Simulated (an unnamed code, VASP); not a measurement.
# MgTe: VASP beside the unnamed code, part 2 of 2

One calculation is typed for both programs; each brings its own data sets. How far apart do they land? The cell is taken from a series of runs on this material, whose earlier steps may have relaxed, scaled, displaced or heated it; both programs get it as it stands.

VASP 6.6.1 and the unnamed code.

So far. Step 6 (VASP: single point, PBE, pair 2): The run ends at a pressure of 1.94 GPa.

## 8. VASP: dielectric response, PBE

Level of this step: PBE; plane waves and PAW (Te, Mg) (VASP).

The response to a field tests empty states and converges slowly with the mesh. The cell compared in this pair holds 67.52 Å³, against 65.50 Å³ for the pair before.

Input file INCAR:

```
SYSTEM = MgTe
PREC = Accurate
ENCUT = 520
EDIFF = 1E-08
NELM = 120
ISMEAR = 0
SIGMA = 0.01
LREAL = .FALSE.
ALGO = Normal
GGA = PE
NBANDS = 10
LORBIT = 11
LWAVE = .FALSE.
LCHARG = .FALSE.
ISIF = 2
LEPSILON = .TRUE.
LASPH = .TRUE.
GGA_COMPAT = .FALSE.
EFERMI = MIDGAP
KPAR = 2
```

Input file POSCAR:

```
MgTe
1.0
    0.0000000000      3.2319988239      3.2319988239
    3.2319988239      0.0000000000      3.2319988239
    3.2319988239      3.2319988239      0.0000000000
Te Mg
1 1
Direct
    0.2500000000      0.2500000000      0.2500000000
    0.0000000000      0.0000000000      0.0000000000
```

Input file KPOINTS:

```
Automatic mesh
0
Gamma
6 6 6
0 0 0
```

The projector-augmented-wave data sets are Te and Mg (PBE family, release 64).

Command:

```
> mpirun -np 2 vasp_std
```

Numbers of over 12 decimals in the logs are rounded to 6 here.

Log:

```text
[... set-up lines as in an earlier step ...]
 entering main loop
       N       E                     dE             d eps       ncg     rms          rms(c)
DAV:   1     0.212674660473E+02    0.21267E+02   -0.28626E+03   320   0.590E+02
DAV:   2    -0.524054963161E+01   -0.26508E+02   -0.25734E+02   382   0.815E+01
DAV:   3    -0.657244928742E+01   -0.13319E+01   -0.13307E+01   412   0.216E+01
DAV:   4    -0.659297937918E+01   -0.20530E-01   -0.20528E-01   374   0.314E+00
[...]
DAV:  14    -0.639932106679E+01    0.18884E-07   -0.46660E-08   364   0.119E-03    0.282E-04
DAV:  15    -0.639932104243E+01    0.24364E-07   -0.68474E-09   348   0.433E-04    0.187E-04
DAV:  16    -0.639932104374E+01   -0.13135E-08   -0.24838E-10   182   0.848E-05
   1 F= -.63993210E+01 E0= -.63993210E+01  d E =0.000000E+00
 Linear response reoptimize wavefunctions to high precision
DAV:   1    -0.639932104675E+01   -0.30080E-08   -0.62827E-11   224   0.523E-05
DAV:   2    -0.639932104682E+01   -0.65427E-10   -0.65281E-12   184   0.175E-05
 Linear response G [H, r] |phi>, progress :
  Direction:   1
[...]
RMM:  13    -0.999986094846E+00    0.13589E-05    0.13069E-07  1164   0.424E-05    0.403E-05
RMM:  14    -0.999986400451E+00   -0.30561E-06    0.12798E-07   814   0.403E-05    0.261E-06
 change of polarisation eV/A/(eV/A) component  2 :     0.475     1.750     0.180
 dielectric tensor                  component  2 :     1.273     5.691     0.482
 Linear response to external field, progress :
  Direction:   3
       N       E                     dE             d eps       ncg     rms          rms(c)
RMM:   1    -0.953986824618E+00   -0.95399E+00   -0.28575E+00  2036   0.288E+00
RMM:   2    -0.967501329501E+00   -0.13515E-01   -0.12126E-02  1515   0.554E-01    0.215E+00
RMM:   3    -0.910637057135E+00    0.56864E-01   -0.55712E-02  1468   0.101E+00    0.114E+00
RMM:   4    -0.962218567159E+00   -0.51582E-01   -0.61464E-02  1477   0.112E+00    0.187E-01
[...]
RMM:  12    -0.999987117257E+00    0.17983E-05   -0.21381E-07  1478   0.138E-04    0.887E-05
RMM:  13    -0.999985758094E+00    0.13592E-05   -0.84941E-08  1159   0.426E-05    0.406E-05
RMM:  14    -0.999986057359E+00   -0.29927E-06   -0.12560E-07   832   0.405E-05    0.274E-06
 change of polarisation eV/A/(eV/A) component  3 :     0.359     0.322     1.750
 dielectric tensor                  component  3 :     0.962     0.863     5.691
 Born effective charges drift removed
```

Parts of OUTCAR (step 8):

```text
  Total        0.3079512      0.3079512      0.3079512     -0.0000000     -0.0000000      0.0000000
  in kB        7.3071642      7.3071642      7.3071642     -0.0000000     -0.0000000      0.0000000
  external PRESSURE =       7.3071642 kB  Pullay stress =       0.0000000 kB

 POSITION                                       TOTAL-FORCE (eV/Angst)
 -----------------------------------------------------------------------------------
      1.61600      1.61600      1.61600        -0.000000     -0.000000     -0.000000
      0.00000      0.00000      0.00000         0.000000      0.000000      0.000000
 -----------------------------------------------------------------------------------
    total drift:                                0.000000      0.000000      0.000000

 MACROSCOPIC STATIC DIELECTRIC TENSOR (including local field effects in DFT)
 ------------------------------------------------------
           5.690743    -0.000000    -0.000000
           0.000000     5.690743     0.000000
           0.000000     0.000000     5.690743
 ------------------------------------------------------

[... 1 part as in an earlier step ...]

[... 1 further part left out ...]
```

## 9. The unnamed code: dielectric response, PBE

The same cell, functional and mesh now go to the unnamed code, which takes its cutoff from its data sets.

The cell is taken from a series of runs on this material, whose earlier steps may have relaxed, scaled, displaced or heated it; both programs get it as it stands.

Input file input.yaml:

```yaml
crystal:
  lattice:
    - [0.0, 3.2319988239, 3.2319988239]
    - [3.2319988239, 0.0, 3.2319988239]
    - [3.2319988239, 3.2319988239, 0.0]
  atoms:
    - { symbol: Te, position: [0.25, 0.25, 0.25] }
    - { symbol: Mg, position: [0.0, 0.0, 0.0] }
kpoints:
  mp_grid: { grid: [6, 6, 6] }
scf:
  occupations: { method: fixed }
hamiltonian:
  xc: pbe
  pseudopotentials: { kind: paw }
dielectric:
  raman: true
```

Command:

```
> dft run input.yaml --threads 4 --pin off --max-ram 8192MiB --backend cpu --events-out ev --progress --plain --runs-dir out
```

Log:

```text
[...]
Crystal: 2 atoms, lattice volume = 67.522 Å³
Basis set: ecut = 420 eV, 1363 PW (Γ), exchange–correlation on 64×64×64 points (8 copies of the dense FFT grid, shifted against one another)
Bands: 17, of which v1, the nominal top of the filled ones, is band 13 counted from 1 (12 counted from 0)
Symmetry: 24 space group operations
k-points: 46 of 216 (irreducible under 4 space group operations, time reversal used)
[...]
Z* charge neutrality: 3.260e-4 e pre-enforcement
  solved inside a basis spanned on kpoints, on 8×8×8 k-points transformed towards the longest dipole: ε∞ is read to err by 1.4e-2, Z* by 1.7e-2 e (field_mesh: kpoints solves on kpoints); Z* is corrected for what the basis lacks
  Raman tensors (in the event stream and the table raman_tensors.tsv): an entry may err by 9.4e-3 Å², one of the second-order susceptibility by 2.1e-1 pm/V (basis, points and sum rule); their sum over the sites missed zero by 3.245e-5 Å² ahead of its enforcement
[key lines of the parts left out:]
SCF converged after 7 iterations
Free energy (F): -8905.518843 eV
Fermi energy:    4.300809 eV
```

Elapsed: 61 s, on 4 threads of Intel Xeon Platinum 8259CL at 2.50GHz (Skylake/Cascade Lake), shared host; peak memory 1.1 GiB.

## 10. Differences

What differs besides the data sets and the points named for the pairs above, as far as they apply: VASP's response is taken on the typed mesh, the unnamed code refines its own for the field response alone; the data sets hold 26 valence electrons in the unnamed code (on its default PAW (the set named soft_2) files) and 8 in VASP. Total energies have different zeros and are not compared.

Compared:

| quantity | unnamed code | VASP | difference |
| --- | --- | --- | --- |
| ε∞ xx | 5.51 | 5.69 | -3.14 % |
| ε∞ yy | 5.51 | 5.69 | -3.14 % |
| ε∞ zz | 5.51 | 5.69 | -3.14 % |

## 11. Outcome

```yaml
difference_in_gap_on_the_k_mesh_single_point_pbe_pair_1: 0.0080 eV
difference_in_gap_on_the_k_mesh_single_point_pbe_pair_2: 0.0089 eV
difference_in_eps_infinity_xx_dielectric_response_pbe: -3.1 %
```

In words: The difference in ε∞ xx is -3.1 % (dielectric response, PBE), within the 5 % picked in this series as the mark of a large difference. The data sets hold unlike numbers of valence electrons (26 in the unnamed code and 8 in VASP), so part of the differences may come from the potentials. 2 further pairs of this series are not shown here. Such differences can come from data sets, numerical settings and the points named under the comparisons, not from the functional's error against experiment.

[Lines on the potential files, build, host, timing and source positions are cut from VASP's logs without a mark.]

[Logs are printed without paths, hosts, clocks, repeated set-up lines and the standing remarks that a program may print on its own settings, such as how far it seeks lower states.]

[Hosts, paths, dates, database ids (printed as entryN), source tags and the programs' standing remarks are cut or masked in the printed files.]

[VASP runs that did not converge can be left out without a line of their own.]
